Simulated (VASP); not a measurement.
# NaLiICl (P4/mmm) in VASP: notebook, part 2 of 2

VASP 6.6.1. Earlier steps stand in the parts before.

### 3 Single point, PBEsol+D3(BJ)

This run uses another cell than the first one, of 23.18 Å³/atom, 0.891 times its volume.

File INCAR:

```
PREC = Accurate
ENCUT = 520
EDIFF = 1E-7
ISMEAR = 0
SIGMA = 0.01
LREAL = F
LASPH = T
NELM = 100
ALGO = Normal
ISIF = 2
LWAVE = F
LCHARG = T
GGA = PS
IVDW = 12
LELF = T
LVHAR = T
NBANDS = 20
```

File KPOINTS:

```
regular mesh
0
Gamma
  6 6 4
```

File POSCAR:

```
NaLiICl
1.0
    3.9590722516      0.0000000000      0.0000000000
    0.0000000000      3.9590722516      0.0000000000
    0.0000000000      0.0000000000      5.9165543196
Na Li I Cl
1 1 1 1
Direct
    0.5000000000      0.5000000000      0.5000000000
    0.0000000000      0.0000000000      0.0000000000
    0.5000000000      0.5000000000      0.0000000000
    0.0000000000      0.0000000000      0.5000000000
```

Potentials or basis: VASP PAW PBE potentials, release 64 (Na_pv, Li_sv, I, Cl).

The run is started by

```console
> cat potpaw_PBE.64/Na_pv/POTCAR potpaw_PBE.64/Li_sv/POTCAR potpaw_PBE.64/I/POTCAR potpaw_PBE.64/Cl/POTCAR > POTCAR
> mpirun -np 1 vasp_std > vasp.out
```

OUTCAR:

```text
PREC = Accurate
   ENCUT = 520
   EDIFF = 1E-7
   ISMEAR = 0
   LREAL = F
   LASPH = T
   NELM = 100
   ISIF = 2
   GGA = PS
   IVDW = 12
 IVDW          = 12

 ion  position               nearest neighbor table
   1  0.500  0.500  0.500-   3 2.96   3 2.96
   2  0.000  0.000  0.000-   3 2.80   3 2.80   3 2.80   3 2.80
   3  0.500  0.500  0.000-   2 2.80   2 2.80   2 2.80   2 2.80   1 2.96   1 2.96
   4  0.000  0.000  0.500-

  LATTYP: Found a simple tetragonal cell.
 ALAT       =     3.9590722516
 C/A-ratio  =     1.4944294884

  Lattice vectors:

 A1 = (   3.9590722516,   0.0000000000,   0.0000000000)
 A2 = (   0.0000000000,   3.9590722516,   0.0000000000)
 A3 = (   0.0000000000,   0.0000000000,   5.9165543196)

Analysis of symmetry for initial positions (statically):
=====================================================================
 Subroutine PRICEL returns:
 Original cell was already a primitive cell.

 Routine SETGRP: Setting up the symmetry group for a
 simple tetragonal supercell.

 Subroutine GETGRP returns: Found 16 space group operations
 (whereof 16 operations were pure point group operations)
 out of a pool of 16 trial point group operations.

The static configuration has the point symmetry D_4h.

Analysis of symmetry for dynamics (positions and initial velocities):
=====================================================================
 Subroutine PRICEL returns:
 Original cell was already a primitive cell.

 Routine SETGRP: Setting up the symmetry group for a
 simple tetragonal supercell.

 Subroutine GETGRP returns: Found 16 space group operations
 (whereof 16 operations were pure point group operations)
 out of a pool of 16 trial point group operations.

The dynamic configuration has the point symmetry D_4h.

 Subroutine INISYM returns: Found 16 space group operations
 (whereof 16 operations are pure point group operations),
 and found     1 'primitive' translations

----------------------------------------------------------------------------------------

                                     Primitive cell

  volume of cell :      92.7376

  direct lattice vectors                    reciprocal lattice vectors
     3.959072252  0.000000000  0.000000000     0.252584428  0.000000000  0.000000000
     0.000000000  3.959072252  0.000000000     0.000000000  0.252584428  0.000000000
     0.000000000  0.000000000  5.916554320     0.000000000  0.000000000  0.169017294

  length of vectors
     3.959072252  3.959072252  5.916554320     0.252584428  0.252584428  0.169017294

  position of ions in fractional coordinates (direct lattice)
     0.500000000  0.500000000  0.500000000
     0.000000000  0.000000000  0.000000000
     0.500000000  0.500000000  0.000000000
     0.000000000  0.000000000  0.500000000

  ion indices of the primitive-cell ions
   primitive index   ion index
                 1           1
                 2           2
                 3           3
                 4           4

----------------------------------------------------------------------------------------

 KPOINTS: regular mesh

Automatic generation of k-mesh.
 Grid dimensions read from file:
 generate k-points for:    6    6    4

 Generating k-lattice:

  Cartesian coordinates                     Fractional coordinates (reciprocal lattice)
     0.042097405  0.000000000  0.000000000     0.166666667  0.000000000  0.000000000
     0.000000000  0.042097405  0.000000000     0.000000000  0.166666667  0.000000000
     0.000000000  0.000000000  0.042254323     0.000000000  0.000000000  0.250000000

  Length of vectors
     0.042097405  0.042097405  0.042254323

  Shift w.r.t. Gamma in fractional coordinates (k-lattice)
     0.000000000  0.000000000  0.000000000

 Subroutine IBZKPT returns following result:
 ===========================================

 Found     30 irreducible k-points:

 Following reciprocal coordinates:
            Coordinates               Weight
  0.000000  0.000000  0.000000      1.000000
  0.166667  0.000000  0.000000      4.000000
  0.333333  0.000000  0.000000      4.000000
  0.500000  0.000000  0.000000      2.000000
  0.166667  0.166667  0.000000      4.000000
  0.333333  0.166667  0.000000      8.000000
[... 16 lines left out ...]
  0.333333  0.000000  0.500000      4.000000
  0.500000  0.000000  0.500000      2.000000
 [... further k-points ...]
   k-points           NKPTS =     30   k-points in BZ     NKDIM =     30   number of bands    NBANDS=     20
   number of dos      NEDOS =    301   number of ions     NIONS =      4
   total plane-waves  NPLWV =  43200
   dimension x,y,z NGX =    30 NGY =   30 NGZ =   48
   dimension x,y,z NGXF=    60 NGYF=   60 NGZF=   96
   ions per type =               1   1   1   1
   NGX,Y,Z   is equivalent  to a cutoff of  12.60, 12.60, 13.49 a.u.
   NGXF,Y,Z  is equivalent  to a cutoff of  25.19, 25.19, 26.97 a.u.
 SYSTEM =  unknown system
   PREC   = accura    normal or accurate (medium, high low for compatibility)
   ISTART =      0    job   : 0-new  1-cont  2-samecut
   ICHARG =      2    charge: 1-file 2-atom 10-const
   ISPIN  =      1    spin polarized calculation?
   LNONCOLLINEAR =      F non collinear calculations
   LSORBIT =      F    spin-orbit coupling
   LASPH  =      T    aspherical Exc in radial PAW
   ENCUT  =  520.0 eV  38.22 Ry    6.18 a.u.   7.36  7.36 11.00*2*pi/ulx,y,z
   NELM   =    100;   NELMIN=  2; NELMDL= -5     # of ELM steps
   EDIFF  = 0.1E-06   stopping-criterion for ELM
   LREAL  =      F    real-space projection
   EDIFFG = 0.1E-05   stopping-criterion for IOM
   NSW    =      0    number of steps for IOM
   IBRION =     -1    ionic relax: 0-MD 1-quasi-New 2-CG
   NFREE  =      0    steps in history (QN), initial steepest desc. (CG)
   ISIF   =      2    stress and relaxation
   ISYM   =      2    0-nonsym 1-usesym 2-fastsym
   POTIM  = 0.5000    time-step for ionic-motion
   TEBEG  =    0.0;   TEEND  =   0.0 temperature during run
   PSTRESS=    0.0 pullay stress
   NELECT =      24.0000    total number of electrons
   NUPDOWN=      -1.0000    fix difference up-down
   EMIN   =  10.00;   EMAX   =-10.00  energy-range for DOS
   EFERMI =   0.00;   METHOD = LEGACY
   ISMEAR =     0;   SIGMA  =   0.01  broadening in eV -4-tet -1-fermi 0-gaus
   EFERMI_NEDOS =   21; number of points for ismear=-14 and -15
   IALGO  =     38    algorithm
   IMIX   =      4    mixing-type and parameters
     AMIX     =   0.40;   BMIX     =  1.00
     AMIX_MAG =   1.60;   BMIX_MAG =  1.00
  volume/ion in A,a.u.               =      23.18       156.46
  Fermi-wavevector in a.u.,A,eV,Ry     =   1.043262  1.971479 14.808518  1.088395
  Thomas-Fermi vector in A             =   2.177963
   LORBIT       =      0    0 simple, 1 ext, 2 COOP (PROOUT), +10 PAW based schemes
   GGA     = PS    functional components
   LHFCALC =     F    Hartree Fock is set to
   AEXX    =    0.0000 exact exchange contribution
   IVDW    =    12    specifies the selected vdW correction
   LEPSILON=     F    determine dielectric tensor
   LRPA    =     F    only Hartree local field effects (RPA)
 non-spin polarized calculation
 Gauss-broadening in eV      SIGMA  =   0.01
  energy-cutoff  :      520.00
  volume of cell :       92.74
 maximum number of plane-waves:      2535
 NGX is ok and might be reduce to    30
   NGX = 15   NGY = 15   NGZ = 23

 number of electron      23.9999982 magnetization

 Free energy of the ion-electron system (eV)
  ---------------------------------------------------
  ext. energy  EPLUGINS =         0.00000000
  ---------------------------------------------------
  free energy    TOTEN  =       -12.92727157 eV

  energy without entropy =      -12.92727157  energy(sigma->0) =      -12.92727157

 E-fermi :   1.8258     XC(G=0):  -8.5899

 val. band max:        1.6303506382   @ k =   0.5000   0.0000   0.5000
 cond. band min:       6.0102482542   @ k =   0.0000   0.0000   0.0000
 fundamental gap:      4.3798976159
 Fermi energy:         1.8258294241

 k-point     1 :       0.0000    0.0000    0.0000
  band No.  band energies     occupation
      1     -42.7465      2.00000
      2     -20.0888      2.00000
      3     -20.0328      2.00000
      4     -20.0328      2.00000
      5     -11.7553      2.00000
      6      -9.9631      2.00000
[... 541 lines left out ...]
     19      11.8699      0.00000
     20      12.2760      0.00000

 [... further k-points ...]

------------------------ aborting loop because EDIFF is reached ----------------------------------------

 Edisp (eV)   -0.92816

 E8    (eV) :    -0.6041

  FORCE on cell =-STRESS in cart. coord.  units (eV):
  Direction    XX          YY          ZZ          XY          YZ          ZX
  --------------------------------------------------------------------------------------
  -------------------------------------------------------------------------------------
  Total       0.02327     0.02327     0.00853     0.00000     0.00000     0.00000
  in kB       0.40201     0.40201     0.14728     0.00000     0.00000     0.00000
  external pressure =        0.32 kB  Pullay stress =        0.00 kB

 VOLUME and BASIS-vectors are now :
 -----------------------------------------------------------------------------
  energy-cutoff  :      520.00
  volume of cell :       92.74
      direct lattice vectors                 reciprocal lattice vectors
     3.959072252  0.000000000  0.000000000     0.252584428  0.000000000  0.000000000
     0.000000000  3.959072252  0.000000000     0.000000000  0.252584428  0.000000000
     0.000000000  0.000000000  5.916554320     0.000000000  0.000000000  0.169017294

 POSITION                                       TOTAL-FORCE (eV/Angst)
 -----------------------------------------------------------------------------------
      1.97954      1.97954      2.95828         0.000000      0.000000      0.000000
      0.00000      0.00000      0.00000         0.000000      0.000000      0.000000
      1.97954      1.97954      0.00000         0.000000      0.000000      0.000000
      0.00000      0.00000      2.95828         0.000000      0.000000      0.000000
 -----------------------------------------------------------------------------------
    total drift:                                0.000000      0.000000      0.000000

  FREE ENERGIE OF THE ION-ELECTRON SYSTEM (eV)
  ---------------------------------------------------
  free  energy   TOTEN  =       -13.8554279334 eV

  energy  without entropy=      -13.8554279334  energy(sigma->0) =      -13.85542793
```

OSZICAR:

```text
N       E                     dE             d eps       ncg     rms          rms(c)
DAV:   1     0.170799441708E+03    0.17080E+03   -0.10315E+04  1200   0.116E+03
DAV:   2     0.271118116970E+01   -0.16809E+03   -0.15905E+03  1392   0.264E+02
DAV:   3    -0.123786373746E+02   -0.15090E+02   -0.14997E+02  1496   0.823E+01
DAV:   4    -0.131155784708E+02   -0.73694E+00   -0.73508E+00  2064   0.163E+01
DAV:   5    -0.131246470170E+02   -0.90685E-02   -0.90640E-02  1512   0.176E+00    0.299E+00
DAV:   6    -0.129370295233E+02    0.18762E+00   -0.29055E-01  1588   0.333E+00    0.204E+00
DAV:   7    -0.129246288647E+02    0.12401E-01   -0.15354E-01  1600   0.205E+00    0.117E+00
DAV:   8    -0.129277152402E+02   -0.30864E-02   -0.23589E-02  1652   0.874E-01    0.220E-01
DAV:   9    -0.129271006008E+02    0.61464E-03   -0.33647E-03  1564   0.357E-01    0.801E-02
DAV:  10    -0.129272676512E+02   -0.16705E-03   -0.49115E-04  1408   0.133E-01    0.233E-02
DAV:  11    -0.129272708024E+02   -0.31512E-05   -0.39956E-05  1652   0.360E-02    0.100E-02
DAV:  12    -0.129272713497E+02   -0.54730E-06   -0.23911E-06  1500   0.112E-02    0.413E-03
DAV:  13    -0.129272715736E+02   -0.22389E-06   -0.24131E-07  1508   0.293E-03    0.148E-03
DAV:  14    -0.129272715703E+02    0.32796E-08   -0.53406E-08   852   0.156E-03
   1 F= -.13855428E+02 E0= -.13855428E+02  d E =-.874399-170
```

stdout:

```text
POSCAR found type information on POSCAR NaLiI Cl
 POSCAR found :  4 types and       4 ions
 scaLAPACK will be used
 -----------------------------------------------------------------------------
|                                                                             |
|                                                                             |
|     You enforced a specific xc type in the INCAR file but a different       |
|     I HOPE YOU KNOW WHAT YOU ARE DOING!                                     |
|                                                                             |
 -----------------------------------------------------------------------------

 LDA part: xc-table for (Slater+PW92), standard interpolation
 POSCAR, INCAR and KPOINTS ok, starting setup
 FFT: planning ... GRIDC
 FFT: planning ... GRID_SOFT
 FFT: planning ... GRID
 WAVECAR not read
 entering main loop
```

Wall time 71 s (1 thread of Intel Xeon Platinum 8259CL at 2.50GHz (Skylake/Cascade Lake), shared host); peak memory 0.23 GiB.

Results:

* Free energy: -13.8554 eV
* Band gap on the k mesh: 4.38 eV, indirect (least direct gap 4.60 eV)
* Dispersion energy per atom: -0.232 eV

Caveat: the cutoff is under 1.25 times the usual one of these potentials, so pressure, stress and relaxed cells hold a basis-set (Pulay) error; the PAW data sets were made with another functional, which shifts forces and pressure a little; spin-orbit coupling is left out, which moves the levels of the heavy elements. As with any semilocal functional, this PBEsol gap is likely too small.
